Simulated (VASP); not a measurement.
# ScF3 (P4/mmm) in VASP: notebook

ScF3 is run at these levels: r2SCAN; tasks: single point.

Program: VASP 6.6.1. These are calculated values, not measurements. Logs are shortened: lines on timing, memory, paths and dates and some standing lists are left out, and cuts for length are marked.

## Step 1: The cell of the first run

The structure is tetragonal, space group P4/mmm (No. 123). The conventional cell has a = 4.012 Å, b = 4.012 Å, c = 3.812 Å, α = 90.00°, β = 90.00°, γ = 90.00°. Sc (site symmetry 4/mmm) has 6 F at 1.91 to 2.01 Å within 2.5 Å. Within 2.9 Å of F (site symmetry mmm) lie 2 Sc at 2.01 Å and 8 F at 2.77 to 2.84 Å. F (site symmetry 4/mmm) has 2 Sc at 1.91 Å within 2.5 Å.

## Step 2: Single point, r2SCAN (strain +0.000 along x and y, -0.050 along z)

Input file POSCAR:

```
ScF3
1.0
    4.0124500000      0.0000000000      0.0000000000
    0.0000000000      4.0124500000      0.0000000000
    0.0000000000      0.0000000000      3.8118275000
Sc F
1 3
Direct
    0.0000000000      0.0000000000      0.0000000000
    0.5000000000      0.0000000000      0.0000000000
    0.0000000000      0.5000000000      0.0000000000
    0.0000000000      0.0000000000      0.5000000000
```

Input file INCAR.step1:

```
SYSTEM = ScF3
PREC = Accurate ; ENCUT = 520
ISMEAR = 0 ; SIGMA = 0.05
LREAL = .FALSE. ; LASPH = .TRUE.
NELM = 80 ; NBANDS = 24
GGA = PE ; ALGO = Normal
EDIFF = 1E-4 ; LWAVE = .TRUE.
LCHARG = .FALSE.
```

Input file INCAR.step2:

```
SYSTEM = ScF3
PREC = Accurate ; ENCUT = 520
EDIFF = 1E-6 ; ISMEAR = 0
SIGMA = 0.05 ; LREAL = .FALSE.
LASPH = .TRUE. ; NELM = 80
ALGO = Normal ; ISIF = 2
LWAVE = .FALSE. ; LCHARG = .FALSE.
METAGGA = R2SCAN ; LMIXTAU = .TRUE.
NBANDS = 24 ; ISTART = 1
```

Input file KPOINTS:

```
Automatic mesh
0
G
  6 6 6
  0 0 0
```

Potentials or basis: VASP PAW PBE potentials, release 64 (Sc_sv, F).

Launch:

```sh
> cat potpaw_PBE.64/Sc_sv/POTCAR potpaw_PBE.64/F/POTCAR > POTCAR
> cp INCAR.step1 INCAR
> mpirun -np 1 vasp_std > vasp.out
> cp INCAR.step2 INCAR
> mpirun -np 1 vasp_std > vasp.out
```

OUTCAR:

```text
SYSTEM = ScF3
   PREC = Accurate
   ENCUT = 520
   EDIFF = 1E-6
   ISMEAR = 0
   LREAL = .FALSE.
   LASPH = .TRUE.
   NELM = 80
   ISIF = 2
   METAGGA = R2SCAN
   ISTART = 1

 ion  position               nearest neighbor table
   1  0.000  0.000  0.000-   4 1.91   4 1.91   2 2.01   3 2.01   3 2.01   2 2.01
   2  0.500  0.000  0.000-   1 2.01   1 2.01
   3  0.000  0.500  0.000-   1 2.01   1 2.01
   4  0.000  0.000  0.500-   1 1.91   1 1.91

  LATTYP: Found a simple tetragonal cell.
 ALAT       =     4.0124500000
 C/A-ratio  =     0.9500000000

  Lattice vectors:

 A1 = (   4.0124500000,   0.0000000000,   0.0000000000)
 A2 = (   0.0000000000,   4.0124500000,   0.0000000000)
 A3 = (   0.0000000000,   0.0000000000,   3.8118275000)

Analysis of symmetry for initial positions (statically):
=====================================================================
 Subroutine PRICEL returns:
 Original cell was already a primitive cell.

 Routine SETGRP: Setting up the symmetry group for a
 simple tetragonal supercell.

 Subroutine GETGRP returns: Found 16 space group operations
 (whereof 16 operations were pure point group operations)
 out of a pool of 16 trial point group operations.

The static configuration has the point symmetry D_4h.

Analysis of symmetry for dynamics (positions and initial velocities):
=====================================================================
 Subroutine PRICEL returns:
 Original cell was already a primitive cell.

 Routine SETGRP: Setting up the symmetry group for a
 simple tetragonal supercell.

 Subroutine GETGRP returns: Found 16 space group operations
 (whereof 16 operations were pure point group operations)
 out of a pool of 16 trial point group operations.

The dynamic configuration has the point symmetry D_4h.

 Subroutine INISYM returns: Found 16 space group operations
 (whereof 16 operations are pure point group operations),
 and found     1 'primitive' translations

----------------------------------------------------------------------------------------

                                     Primitive cell

  volume of cell :      61.3695

  direct lattice vectors                    reciprocal lattice vectors
     4.012450000  0.000000000  0.000000000     0.249224289  0.000000000  0.000000000
     0.000000000  4.012450000  0.000000000     0.000000000  0.249224289  0.000000000
     0.000000000  0.000000000  3.811827500     0.000000000  0.000000000  0.262341357

  length of vectors
     4.012450000  4.012450000  3.811827500     0.249224289  0.249224289  0.262341357

  position of ions in fractional coordinates (direct lattice)
     0.000000000  0.000000000  0.000000000
     0.500000000  0.000000000  0.000000000
     0.000000000  0.500000000  0.000000000
     0.000000000  0.000000000  0.500000000

  ion indices of the primitive-cell ions
   primitive index   ion index
                 1           1
                 2           2
                 3           3
                 4           4

----------------------------------------------------------------------------------------

 KPOINTS: Automatic mesh

Automatic generation of k-mesh.
 Grid dimensions read from file:
 generate k-points for:    6    6    6

 Generating k-lattice:

  Cartesian coordinates                     Fractional coordinates (reciprocal lattice)
     0.041537382  0.000000000  0.000000000     0.166666667  0.000000000  0.000000000
     0.000000000  0.041537382  0.000000000     0.000000000  0.166666667  0.000000000
     0.000000000  0.000000000  0.043723560     0.000000000  0.000000000  0.166666667

  Length of vectors
     0.041537382  0.041537382  0.043723560

  Shift w.r.t. Gamma in fractional coordinates (k-lattice)
     0.000000000  0.000000000  0.000000000

 Subroutine IBZKPT returns following result:
 ===========================================

 Found     40 irreducible k-points:

 Following reciprocal coordinates:
            Coordinates               Weight
  0.000000  0.000000  0.000000      1.000000
  0.166667  0.000000  0.000000      4.000000
  0.333333  0.000000  0.000000      4.000000
  0.500000  0.000000  0.000000      2.000000
  0.166667  0.166667  0.000000      4.000000
  0.333333  0.166667  0.000000      8.000000
[... 16 lines left out ...]
  0.333333  0.000000  0.333333      8.000000
  0.500000  0.000000  0.333333      4.000000
 [... further k-points ...]
   k-points           NKPTS =     40   k-points in BZ     NKDIM =     40   number of bands    NBANDS=     24
   number of dos      NEDOS =    301   number of ions     NIONS =      4
   total plane-waves  NPLWV =  25200
   dimension x,y,z NGX =    30 NGY =   30 NGZ =   28
   dimension x,y,z NGXF=    60 NGYF=   60 NGZF=   56
   ions per type =               1   3
   NGX,Y,Z   is equivalent  to a cutoff of  12.43, 12.43, 12.21 a.u.
   NGXF,Y,Z  is equivalent  to a cutoff of  24.86, 24.86, 24.42 a.u.
 SYSTEM =  ScF3
   PREC   = accura    normal or accurate (medium, high low for compatibility)
   ISTART =      1    job   : 0-new  1-cont  2-samecut
   ICHARG =      0    charge: 1-file 2-atom 10-const
   ISPIN  =      1    spin polarized calculation?
   LNONCOLLINEAR =      F non collinear calculations
   LSORBIT =      F    spin-orbit coupling
   LASPH  =      T    aspherical Exc in radial PAW
   ENCUT  =  520.0 eV  38.22 Ry    6.18 a.u.   7.46  7.46  7.09*2*pi/ulx,y,z
   NELM   =     80;   NELMIN=  2; NELMDL=  0     # of ELM steps
   EDIFF  = 0.1E-05   stopping-criterion for ELM
   LREAL  =      F    real-space projection
   EDIFFG = 0.1E-04   stopping-criterion for IOM
   NSW    =      0    number of steps for IOM
   IBRION =     -1    ionic relax: 0-MD 1-quasi-New 2-CG
   NFREE  =      0    steps in history (QN), initial steepest desc. (CG)
   ISIF   =      2    stress and relaxation
   ISYM   =      2    0-nonsym 1-usesym 2-fastsym
   POTIM  = 0.5000    time-step for ionic-motion
   TEBEG  =    0.0;   TEEND  =   0.0 temperature during run
   PSTRESS=    0.0 pullay stress
   NELECT =      32.0000    total number of electrons
   NUPDOWN=      -1.0000    fix difference up-down
   EMIN   =  10.00;   EMAX   =-10.00  energy-range for DOS
   EFERMI =   0.00;   METHOD = LEGACY
   ISMEAR =     0;   SIGMA  =   0.05  broadening in eV -4-tet -1-fermi 0-gaus
   EFERMI_NEDOS =   21; number of points for ismear=-14 and -15
   IALGO  =     38    algorithm
   IMIX   =      4    mixing-type and parameters
     AMIX     =   0.40;   BMIX     =  1.00
     AMIX_MAG =   1.60;   BMIX_MAG =  1.00
  volume/ion in A,a.u.               =      15.34       103.54
  Fermi-wavevector in a.u.,A,eV,Ry     =   1.317672  2.490039 23.623245  1.736260
  Thomas-Fermi vector in A             =   2.447696
   LORBIT       =      0    0 simple, 1 ext, 2 COOP (PROOUT), +10 PAW based schemes
   METAGGA = R2SCAN    functional components
   LHFCALC =     F    Hartree Fock is set to
   AEXX    =    0.0000 exact exchange contribution
   IVDW    =     0    specifies the selected vdW correction
   LEPSILON=     F    determine dielectric tensor
   LRPA    =     F    only Hartree local field effects (RPA)
 non-spin polarized calculation
 Gauss-broadening in eV      SIGMA  =   0.05
  energy-cutoff  :      520.00
  volume of cell :       61.37
 maximum number of plane-waves:      1668
 NGX is ok and might be reduce to    30
   NGX = 15   NGY = 15   NGZ = 15

 number of electron      31.9999965 magnetization

 Free energy of the ion-electron system (eV)
  ---------------------------------------------------
  ext. energy  EPLUGINS =         0.00000000
  ---------------------------------------------------
  free energy    TOTEN  =       -37.39744813 eV

  energy without entropy =      -37.39744813  energy(sigma->0) =      -37.39744813

 E-fermi :  -3.2685     XC(G=0):  -8.9043

 val. band max:       -3.6803412115   @ k =   0.5000   0.5000   0.5000
 cond. band min:       3.5176203372   @ k =   0.0000   0.0000   0.0000
 fundamental gap:      7.1979615488
 Fermi energy:        -3.2684530174

 k-point     1 :       0.0000    0.0000    0.0000
  band No.  band energies     occupation
      1     -51.0100      2.00000
      2     -28.8849      2.00000
      3     -28.7088      2.00000
      4     -28.7088      2.00000
      5     -25.5536      2.00000
      6     -24.7734      2.00000
[... 16 lines left out ...]
     23      13.4344      0.00000
     24      13.6184      0.00000

 k-point     2 :       0.1667    0.0000    0.0000
  band No.  band energies     occupation
      1     -51.0086      2.00000
      2     -28.8838      2.00000
      3     -28.8666      2.00000
      4     -28.7076      2.00000
      5     -25.5481      2.00000
      6     -24.7131      2.00000
[... 16 lines left out ...]
     23      11.8773      0.00000
     24      13.8409      0.00000

 k-point     3 :       0.3333    0.0000    0.0000
  band No.  band energies     occupation
      1     -51.0059      2.00000
      2     -29.1395      2.00000
      3     -28.8816      2.00000
      4     -28.7054      2.00000
      5     -25.5415      2.00000
      6     -24.6973      2.00000
[... 16 lines left out ...]
     23       9.9985      0.00000
     24      14.5075      0.00000
[... 514 lines left out ...]
 k-point    23 :       0.3333    0.0000    0.3333
  band No.  band energies     occupation
      1     -50.9967      2.00000
      2     -29.6960      2.00000
      3     -29.1312      2.00000
      4     -28.6984      2.00000
      5     -24.7016      2.00000
      6     -24.1633      2.00000
[... 16 lines left out ...]
     23      10.8459      0.00000
     24      11.3871      0.00000

 k-point    24 :       0.5000    0.0000    0.3333
  band No.  band energies     occupation
      1     -50.9954      2.00000
      2     -29.6946      2.00000
      3     -29.2517      2.00000
      4     -28.6973      2.00000
      5     -24.6979      2.00000
      6     -24.1612      2.00000
[... 16 lines left out ...]
     23       9.8059      0.00000
     24      11.7347      0.00000

 [... further k-points ...]

------------------------ aborting loop because EDIFF is reached ----------------------------------------

  FORCE on cell =-STRESS in cart. coord.  units (eV):
  Direction    XX          YY          ZZ          XY          YZ          ZX
  --------------------------------------------------------------------------------------
  -------------------------------------------------------------------------------------
  Total        1.3142234      1.3142234      7.8325788      0.0000000      0.0000000      0.0000000
  in kB       34.3105170     34.3105170    204.4856557      0.0000000      0.0000000      0.0000000
  external PRESSURE =      91.0355632 kB  Pullay stress =       0.0000000 kB

 VOLUME and BASIS-vectors are now :
 -----------------------------------------------------------------------------
  energy-cutoff  :      520.00
  volume of cell :       61.37
      direct lattice vectors                 reciprocal lattice vectors
     4.012450000  0.000000000  0.000000000     0.249224289  0.000000000  0.000000000
     0.000000000  4.012450000  0.000000000     0.000000000  0.249224289  0.000000000
     0.000000000  0.000000000  3.811827500     0.000000000  0.000000000  0.262341357

 POSITION                                       TOTAL-FORCE (eV/Angst)
 -----------------------------------------------------------------------------------
      0.00000      0.00000      0.00000         0.000000      0.000000      0.000000
      2.00623      0.00000      0.00000         0.000000      0.000000      0.000000
      0.00000      2.00623      0.00000         0.000000      0.000000      0.000000
      0.00000      0.00000      1.90591         0.000000      0.000000      0.000000
 -----------------------------------------------------------------------------------
    total drift:                                0.000000      0.000000      0.000000

  FREE ENERGIE OF THE ION-ELECTRON SYSTEM (eV)
  ---------------------------------------------------
  free  energy   TOTEN  =       -37.3974481287 eV

  energy  without entropy=      -37.3974481287  energy(sigma->0) =      -37.39744813
```

Wall time 5.9 min (1 thread of Intel Xeon 8259CL, shared host); peak memory 0.2 GiB.

What came out:

* Free energy: -37.3974 eV
* Pressure: 9.1 GPa
* Band gap on the k mesh: 7.20 eV (least direct gap 7.74 eV)

Stress tensor (GPa, compression positive):
```
 3.43  0.00  0.00
 0.00  3.43  0.00
 0.00  0.00 20.45
```

Caveat: the cell differs from its parent crystal (strain +0.000 along x and y, -0.050 along z); the stress differs along the axes, from 3 to 20 GPa; the PAW data sets were made with another functional, which shifts forces and pressure a little. A k mesh can miss the band edges.

[end of part 1 of 2]
